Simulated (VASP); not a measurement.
# LuTl3 in VASP: further runs, part 2 of 3

VASP 6.6.1. The steps go on from the part before.

## Step 3: Electric field gradients, PBEsol (equal xy, yz and zx shear strains of -2 %)

INCAR

```
SYSTEM = LuTl3
PREC = Accurate
ENCUT = 520
EDIFF = 1E-8
ISMEAR = -1
SIGMA = 0.08
LREAL = .False.
LASPH = .True.
NELM = 100
ALGO = Normal
ISIF = 2
LWAVE = .False.
LCHARG = .False.
GGA = PS
LEFG = .True.
NBANDS = 40
```

KPOINTS

```
Automatic mesh
0
Gamma
  7 7 7
  0 0 0
```

POSCAR

```
LuTl3
1.0
    4.6530000000     -0.0465300000     -0.0465300000
   -0.0465300000      4.6530000000     -0.0465300000
   -0.0465300000     -0.0465300000      4.6530000000
Lu Tl
1 3
Direct
    0.0000000000      0.0000000000      0.0000000000
    0.0000000000      0.5000000000      0.5000000000
    0.5000000000      0.0000000000      0.5000000000
    0.5000000000      0.5000000000      0.0000000000
```

Potentials or basis: VASP PAW PBE potentials, release 64 (Lu, Tl_d).

The run is started by

```
$ cat potpaw_PBE.64/Lu/POTCAR potpaw_PBE.64/Tl_d/POTCAR > POTCAR
$ mpirun -np 1 vasp_std > vasp.out
```

OUTCAR:

```text
SYSTEM = LuTl3
   PREC = Accurate
   ENCUT = 520
   EDIFF = 1E-8
   ISMEAR = -1
   LREAL = .False.
   LASPH = .True.
   NELM = 100
   ISIF = 2
   GGA = PS

 ion  position               nearest neighbor table
   1  0.000  0.000  0.000-   2 3.26   3 3.26   4 3.26   2 3.26   3 3.26   4 3.26   4 3.32   2 3.32
                             3 3.32   4 3.32   3 3.32   2 3.32
   2  0.000  0.500  0.500-   1 3.26   3 3.26   4 3.26   1 3.26   4 3.26   3 3.26   3 3.32   1 3.32
                             3 3.32   4 3.32   4 3.32   1 3.32
   3  0.500  0.000  0.500-   1 3.26   2 3.26   4 3.26   4 3.26   1 3.26   2 3.26   4 3.32   1 3.32
                             1 3.32   2 3.32   4 3.32   2 3.32
   4  0.500  0.500  0.000-   1 3.26   2 3.26   3 3.26   3 3.26   2 3.26   1 3.26   3 3.32   2 3.32
                             1 3.32   2 3.32   3 3.32   1 3.32

  LATTYP: Found a trigonal (rhomboedric) cell.
 ALAT       =     4.6534652767
 COS(alpha) =    -0.0198960208

  Lattice vectors:

 A1 = (   4.6530000000,  -0.0465300000,  -0.0465300000)
 A2 = (  -0.0465300000,   4.6530000000,  -0.0465300000)
 A3 = (  -0.0465300000,  -0.0465300000,   4.6530000000)

Analysis of symmetry for initial positions (statically):
=====================================================================
 Subroutine PRICEL returns:
 Original cell was already a primitive cell.

 Routine SETGRP: Setting up the symmetry group for a
 trigonal (rhombohedral) supercell.

 Subroutine GETGRP returns: Found 12 space group operations
 (whereof 12 operations were pure point group operations)
[... 1209 lines left out ...]

  FORCE on cell =-STRESS in cart. coord.  units (eV):
  Direction    XX          YY          ZZ          XY          YZ          ZX
  --------------------------------------------------------------------------------------
  -------------------------------------------------------------------------------------
  Total       -0.1550656     -0.1550656     -0.1550656      0.2494208      0.2494208      0.2494208
  in kB       -2.4669368     -2.4669368     -2.4669368      3.9680332      3.9680332      3.9680332
  external PRESSURE =      -2.4669368 kB  Pullay stress =       0.0000000 kB

 VOLUME and BASIS-vectors are now :
 -----------------------------------------------------------------------------
  energy-cutoff  :      520.00
  volume of cell :      100.71
      direct lattice vectors                 reciprocal lattice vectors
     4.653000000 -0.046530000 -0.046530000     0.214958534  0.002171298  0.002171298
    -0.046530000  4.653000000 -0.046530000     0.002171298  0.214958534  0.002171298
    -0.046530000 -0.046530000  4.653000000     0.002171298  0.002171298  0.214958534

 POSITION                                       TOTAL-FORCE (eV/Angst)
 -----------------------------------------------------------------------------------
      0.00000      0.00000      0.00000         0.000000     -0.000000     -0.000000
     -0.04653      2.30323      2.30323        -0.000000      0.000000      0.000000
      2.30323     -0.04653      2.30323        -0.000000      0.000000     -0.000000
      2.30323      2.30323     -0.04653         0.000000     -0.000000     -0.000000
 -----------------------------------------------------------------------------------
    total drift:                                0.000000      0.000000      0.000000

  FREE ENERGIE OF THE ION-ELECTRON SYSTEM (eV)
  ---------------------------------------------------
  free  energy   TOTEN  =       -13.6336988924 eV

  energy  without entropy=      -13.5931878929  energy(sigma->0) =      -13.61344339

 Electric field gradients (V/A^2)
---------------------------------------------------------------------
 ion       V_xx      V_yy      V_zz      V_xy      V_xz      V_yz
---------------------------------------------------------------------
   1      -0.000     0.000    -0.000   -14.105   -14.105   -14.105
   2     254.267  -127.134  -127.134    -0.958    -0.958   -25.238
   3    -127.134   254.267  -127.134    -0.958   -25.238    -0.958
   4    -127.134  -127.134   254.267   -25.238    -0.958    -0.958
---------------------------------------------------------------------

 Electric field gradients after diagonalization (V/A^2)
 (convention: |V_zz| > |V_xx| > |V_yy|)
----------------------------------------------------------------------
 ion       V_xx      V_yy      V_zz     asymmetry (V_yy - V_xx)/ V_zz
----------------------------------------------------------------------
   1      14.105    14.105   -28.210       0.000
   2    -152.376  -101.895   254.272       0.199
   3    -152.376  -101.895   254.272       0.199
   4    -152.376  -101.895   254.272       0.199
----------------------------------------------------------------------

           NMR quadrupolar parameters

 Cq : quadrupolar parameter    Cq=e*Q*V_zz/h
 eta: asymmetry parameters     (V_yy - V_xx)/ V_zz
 Q  : nuclear electric quadrupole moment in mb (millibarn)
----------------------------------------------------------------------
 ion       Cq(MHz)       eta       Q (mb)
----------------------------------------------------------------------
   1      -0.068       0.000       1.000
   2       0.615       0.199       1.000
   3       0.615       0.199       1.000
   4       0.615       0.199       1.000
----------------------------------------------------------------------
```

OSZICAR:

```text
N       E                     dE             d eps       ncg     rms          rms(c)
DAV:   1     0.434147670125E+03    0.43415E+03   -0.29824E+04  5184   0.443E+03
DAV:   2     0.197927597525E+02   -0.41435E+03   -0.39543E+03  4208   0.642E+02
DAV:   3    -0.123143255180E+02   -0.32107E+02   -0.31318E+02  3976   0.111E+02
DAV:   4    -0.139569831039E+02   -0.16427E+01   -0.16266E+01  4896   0.224E+01
DAV:   5    -0.140142554699E+02   -0.57272E-01   -0.57248E-01  4712   0.366E+00    0.769E+00
DAV:   6    -0.137093596147E+02    0.30490E+00   -0.63324E-01  4792   0.851E+00    0.476E+00
DAV:   7    -0.136382975437E+02    0.71062E-01   -0.25624E-01  4872   0.373E+00    0.159E+00
DAV:   8    -0.136335748869E+02    0.47227E-02   -0.27111E-02  4960   0.143E+00    0.192E-01
DAV:   9    -0.136336559177E+02   -0.81031E-04   -0.11533E-03  4632   0.226E-01    0.119E-01
DAV:  10    -0.136337024419E+02   -0.46524E-04   -0.15759E-04  5088   0.111E-01    0.170E-02
DAV:  11    -0.136336979443E+02    0.44976E-05   -0.27112E-05  4912   0.637E-02    0.105E-02
DAV:  12    -0.136336989875E+02   -0.10432E-05   -0.33572E-06  5112   0.186E-02    0.176E-03
DAV:  13    -0.136336989659E+02    0.21544E-07   -0.32613E-07  5432   0.561E-03    0.876E-04
DAV:  14    -0.136336989365E+02    0.29400E-07   -0.90666E-08  4520   0.275E-03    0.388E-04
DAV:  15    -0.136336988952E+02    0.41322E-07   -0.53595E-09  2224   0.747E-04    0.106E-04
DAV:  16    -0.136336988924E+02    0.28394E-08   -0.17652E-09  1992   0.496E-04
   1 F= -.13633699E+02 E0= -.13613443E+02  d E =-.405110E-01
```

stdout:

```text
POSCAR found type information on POSCAR LuTl
 POSCAR found :  2 types and       4 ions
 scaLAPACK will be used
 -----------------------------------------------------------------------------
|                                                                             |
|                                                                             |
|     You enforced a specific xc type in the INCAR file but a different       |
|     I HOPE YOU KNOW WHAT YOU ARE DOING!                                     |
|                                                                             |
 -----------------------------------------------------------------------------

 LDA part: xc-table for (Slater+PW92), standard interpolation
 POSCAR, INCAR and KPOINTS ok, starting setup
 FFT: planning ... GRIDC
 FFT: planning ... GRID_SOFT
 FFT: planning ... GRID
 WAVECAR not read
 entering main loop
ion   1

ion   2
     0.0000685    -0.0261212    -0.1696737    -0.6217611    -0.0261212     1.0769218
     0.0000943    -0.0261212    -0.1696737    -0.6217611    -0.0261212     1.0769218
     0.0001298    -0.0261212    -0.1696737    -0.6217610    -0.0261212     1.0769217
     0.0001788    -0.0261212    -0.1696737    -0.6217610    -0.0261212     1.0769216
[... 12 lines left out ...]
     0.0000685     0.9052845     0.9052845   100.6931742    23.1190702   174.4056938
     0.0000943     0.9034035     0.9034035   100.5987494    23.0964316   174.2421451
     0.0001298     0.9005042     0.9005042   100.4552364    23.0620033   173.9935733
     0.0001788     0.8960559     0.8960559   100.2380632    23.0098732   173.6174183

ion   4
```

Wall time 3.6 min (1 thread of Intel Xeon 8259CL, shared host); peak memory 0.32 GiB.

Results:

* Free energy: -13.6337 eV
* Pressure: -0.2 GPa
* Band gap on the k mesh: zero (bands 32 and 33 overlap by 2.50 eV)
* Largest electric field gradient by atom: Lu -28.2; Tl +254.3 V/Å²

Electric field gradients, principal values (V/Å²):
```tsv
atom	least	middle	greatest (by size)
1 Lu	14.105	14.105	-28.210
2 Tl	-101.895	-152.376	254.272
3 Tl	-101.895	-152.376	254.272
4 Tl	-101.895	-152.376	254.272
```

Caveat: the cell differs from its parent crystal (equal xy, yz and zx shear strains of -2 %); without QUAD_EFG the Cq values of the log hold for a quadrupole moment of 1 mb, not for the nuclei; the PAW data sets were made with another functional, which shifts forces and pressure a little; spin-orbit coupling is left out, which moves the levels of the heavy elements.

## Step 4: Electric field gradients, PBEsol (25.44 Å³/atom)

This run uses another cell than the first one, of 25.44 Å³/atom.

INCAR

```
  ALGO = Normal
  EDIFF = 1E-8
  ENCUT = 520
  GGA = PS
  ISIF = 2
  ISMEAR = -1
  LASPH = T
  LCHARG = F
  LEFG = T
  LREAL = F
  LWAVE = F
  NBANDS = 40
  NELM = 80
  PREC = Accurate
  SIGMA = 0.08
```

KPOINTS

```
k-points
0
Gamma
  7 7 7
```

POSCAR

```
LuTl3
1.0
    4.6684585853      0.0000000000      0.0000000000
    0.0000000000      4.6684585853      0.0000000000
    0.0000000000      0.0000000000      4.6684585853
Lu Tl
1 3
Direct
    0.0000000000      0.0000000000      0.0000000000
    0.0000000000      0.5000000000      0.5000000000
    0.5000000000      0.0000000000      0.5000000000
    0.5000000000      0.5000000000      0.0000000000
```

Potentials or basis: VASP PAW PBE potentials, release 64 (Lu, Tl_d).

The run is started by

```
$ cat potpaw_PBE.64/Lu/POTCAR potpaw_PBE.64/Tl_d/POTCAR > POTCAR
$ mpirun -np 1 vasp_std > vasp.out
```

OUTCAR:

```text
EDIFF = 1E-8
   ENCUT = 520
   GGA = PS
   ISIF = 2
   ISMEAR = -1
   LASPH = T
   LREAL = F
   NELM = 80
   PREC = Accurate

 ion  position               nearest neighbor table
   1  0.000  0.000  0.000-   2 3.30   3 3.30   4 3.30   2 3.30   3 3.30   2 3.30   4 3.30   2 3.30
                             3 3.30   4 3.30   3 3.30   4 3.30
   2  0.000  0.500  0.500-   1 3.30   3 3.30   4 3.30   1 3.30   4 3.30   1 3.30   3 3.30   1 3.30
                             3 3.30   4 3.30   4 3.30   3 3.30
   3  0.500  0.000  0.500-   1 3.30   2 3.30   4 3.30   1 3.30   4 3.30   2 3.30   4 3.30   4 3.30
                             1 3.30   2 3.30   1 3.30   2 3.30
   4  0.500  0.500  0.000-   1 3.30   2 3.30   3 3.30   2 3.30   3 3.30   1 3.30   3 3.30   3 3.30
                             1 3.30   2 3.30   2 3.30   1 3.30

  LATTYP: Found a simple cubic cell.
 ALAT       =     4.6684585853

  Lattice vectors:

 A1 = (   4.6684585853,   0.0000000000,   0.0000000000)
 A2 = (   0.0000000000,   4.6684585853,   0.0000000000)
 A3 = (   0.0000000000,   0.0000000000,   4.6684585853)

Analysis of symmetry for initial positions (statically):
=====================================================================
 Subroutine PRICEL returns:
 Original cell was already a primitive cell.

 Routine SETGRP: Setting up the symmetry group for a
 simple cubic supercell.

 Subroutine GETGRP returns: Found 48 space group operations
 (whereof 48 operations were pure point group operations)
 out of a pool of 48 trial point group operations.

The static configuration has the point symmetry O_h .

Analysis of symmetry for dynamics (positions and initial velocities):
=====================================================================
 Subroutine PRICEL returns:
 Original cell was already a primitive cell.

 Routine SETGRP: Setting up the symmetry group for a
 simple cubic supercell.

 Subroutine GETGRP returns: Found 48 space group operations
 (whereof 48 operations were pure point group operations)
 out of a pool of 48 trial point group operations.

The dynamic configuration has the point symmetry O_h .

 Subroutine INISYM returns: Found 48 space group operations
 (whereof 48 operations are pure point group operations),
 and found     1 'primitive' translations

----------------------------------------------------------------------------------------

                                     Primitive cell

  volume of cell :     101.7467

  direct lattice vectors                    reciprocal lattice vectors
     4.668458585  0.000000000  0.000000000     0.214203464  0.000000000  0.000000000
     0.000000000  4.668458585  0.000000000     0.000000000  0.214203464  0.000000000
     0.000000000  0.000000000  4.668458585     0.000000000  0.000000000  0.214203464

  length of vectors
     4.668458585  4.668458585  4.668458585     0.214203464  0.214203464  0.214203464

  position of ions in fractional coordinates (direct lattice)
     0.000000000  0.000000000  0.000000000
     0.000000000  0.500000000  0.500000000
[... 90 lines left out ...]
   EFERMI =   0.00;   METHOD = LEGACY
   ISMEAR =    -1;   SIGMA  =   0.08  broadening in eV -4-tet -1-fermi 0-gaus
   EFERMI_NEDOS =   21; number of points for ismear=-14 and -15
   IALGO  =     38    algorithm
   IMIX   =      4    mixing-type and parameters
     AMIX     =   0.40;   BMIX     =  1.00
     AMIX_MAG =   1.60;   BMIX_MAG =  1.00
  volume/ion in A,a.u.               =      25.44       171.66
  Fermi-wavevector in a.u.,A,eV,Ry     =   1.402689  2.650697 26.769949  1.967536
  Thomas-Fermi vector in A             =   2.525425
   LORBIT       =      0    0 simple, 1 ext, 2 COOP (PROOUT), +10 PAW based schemes
   GGA     = PS    functional components
   LHFCALC =     F    Hartree Fock is set to
   AEXX    =    0.0000 exact exchange contribution
   IVDW    =     0    specifies the selected vdW correction
   LEPSILON=     F    determine dielectric tensor
   LRPA    =     F    only Hartree local field effects (RPA)
 non-spin polarized calculation
  energy-cutoff  :      520.00
  volume of cell :      101.75
 maximum number of plane-waves:      2777
 NGX is ok and might be reduce to    36
   NGX = 17   NGY = 17   NGZ = 17

 number of electron      63.9999980 magnetization

 Free energy of the ion-electron system (eV)
  ---------------------------------------------------
  ext. energy  EPLUGINS =         0.00000000
  ---------------------------------------------------
  free energy    TOTEN  =       -13.63821689 eV

  energy without entropy =      -13.59777245  energy(sigma->0) =      -13.61799467

 E-fermi :   6.5845     XC(G=0): -11.1047

 val. band max:        6.5636163028   @ k =   0.4286   0.4286   0.0000
 cond. band min:       6.6048245996   @ k =   0.1429   0.1429   0.1429
 fundamental gap:      0.0412082967
 Fermi energy:         6.5844587883

 k-point     1 :       0.0000    0.0000    0.0000
  band No.  band energies     occupation
      1     -50.3646      2.00000
      2     -21.0101      2.00000
      3     -21.0101      2.00000
      4     -21.0101      2.00000
      5      -5.5127      2.00000
      6      -5.4586      2.00000
[... 849 lines left out ...]
     39      10.6834      0.00000
     40      14.8755      0.00000

------------------------ aborting loop because EDIFF is reached ----------------------------------------

  FORCE on cell =-STRESS in cart. coord.  units (eV):
  Direction    XX          YY          ZZ          XY          YZ          ZX
  --------------------------------------------------------------------------------------
  -------------------------------------------------------------------------------------
  Total       -0.5448227     -0.5448227     -0.5448227     -0.0000000     -0.0000000      0.0000000
  in kB       -8.5791699     -8.5791699     -8.5791699     -0.0000000     -0.0000000      0.0000000
  external PRESSURE =      -8.5791699 kB  Pullay stress =       0.0000000 kB

 VOLUME and BASIS-vectors are now :
 -----------------------------------------------------------------------------
  energy-cutoff  :      520.00
  volume of cell :      101.75
      direct lattice vectors                 reciprocal lattice vectors
     4.668458585  0.000000000  0.000000000     0.214203464  0.000000000  0.000000000
     0.000000000  4.668458585  0.000000000     0.000000000  0.214203464  0.000000000
     0.000000000  0.000000000  4.668458585     0.000000000  0.000000000  0.214203464

 POSITION                                       TOTAL-FORCE (eV/Angst)
 -----------------------------------------------------------------------------------
      0.00000      0.00000      0.00000         0.000000      0.000000      0.000000
      0.00000      2.33423      2.33423         0.000000      0.000000      0.000000
      2.33423      0.00000      2.33423         0.000000      0.000000      0.000000
      2.33423      2.33423      0.00000         0.000000      0.000000      0.000000
 -----------------------------------------------------------------------------------
    total drift:                                0.000000      0.000000      0.000000

  FREE ENERGIE OF THE ION-ELECTRON SYSTEM (eV)
  ---------------------------------------------------
  free  energy   TOTEN  =       -13.6382168929 eV

  energy  without entropy=      -13.5977724501  energy(sigma->0) =      -13.61799467

 Electric field gradients (V/A^2)
---------------------------------------------------------------------
 ion       V_xx      V_yy      V_zz      V_xy      V_xz      V_yz
---------------------------------------------------------------------
   1      -0.000    -0.000    -0.000     0.000     0.000    -0.000
   2     252.885  -126.442  -126.442     0.000    -0.000    -0.000
   3    -126.442   252.885  -126.442    -0.000    -0.000     0.000
   4    -126.442  -126.442   252.885    -0.000    -0.000     0.000
---------------------------------------------------------------------

 Electric field gradients after diagonalization (V/A^2)
 (convention: |V_zz| > |V_xx| > |V_yy|)
----------------------------------------------------------------------
 ion       V_xx      V_yy      V_zz     asymmetry (V_yy - V_xx)/ V_zz
----------------------------------------------------------------------
   1      -0.000    -0.000    -0.000      -0.032
   2    -126.442  -126.442   252.885       0.000
   3    -126.442  -126.442   252.885       0.000
   4    -126.442  -126.442   252.885       0.000
----------------------------------------------------------------------

           NMR quadrupolar parameters

 Cq : quadrupolar parameter    Cq=e*Q*V_zz/h
 eta: asymmetry parameters     (V_yy - V_xx)/ V_zz
 Q  : nuclear electric quadrupole moment in mb (millibarn)
----------------------------------------------------------------------
 ion       Cq(MHz)       eta       Q (mb)
----------------------------------------------------------------------
   1      -0.000      -0.032       1.000
   2       0.611       0.000       1.000
   3       0.611       0.000       1.000
   4       0.611       0.000       1.000
----------------------------------------------------------------------
```

stdout:

```text
POSCAR found type information on POSCAR LuTl
 POSCAR found :  2 types and       4 ions
 scaLAPACK will be used
 -----------------------------------------------------------------------------
|                                                                             |
|                                                                             |
|     You enforced a specific xc type in the INCAR file but a different       |
|     I HOPE YOU KNOW WHAT YOU ARE DOING!                                     |
|                                                                             |
 -----------------------------------------------------------------------------

 LDA part: xc-table for (Slater+PW92), standard interpolation
 POSCAR, INCAR and KPOINTS ok, starting setup
 FFT: planning ... GRIDC
 FFT: planning ... GRID_SOFT
 FFT: planning ... GRID
 WAVECAR not read
 entering main loop
ion   1

ion   2

ion   3

ion   4
```

Run time: 1.9 min. Hardware: 1 thread of Intel Xeon Platinum 8488C (Sapphire Rapids), shared host; peak memory 0.25 GiB.

Results:

* Free energy: -13.6382 eV
* Pressure: -0.9 GPa
* Band gap on the k mesh: zero (bands 32 and 33 overlap by 2.51 eV)
* Largest electric field gradient by atom: Lu -0.0; Tl +252.9 V/Å²

Electric field gradients, principal values (V/Å²):
```csv
atom,least,middle,greatest (by size)
1 Lu,0.000,0.000,0.000
2 Tl,-126.442,-126.442,252.885
3 Tl,-126.442,-126.442,252.885
4 Tl,-126.442,-126.442,252.885
```

Caveat: without QUAD_EFG the Cq values of the log hold for a quadrupole moment of 1 mb, not for the nuclei; the PAW data sets were made with another functional, which shifts forces and pressure a little; spin-orbit coupling is left out, which moves the levels of the heavy elements.

[end of part 2 of 3]
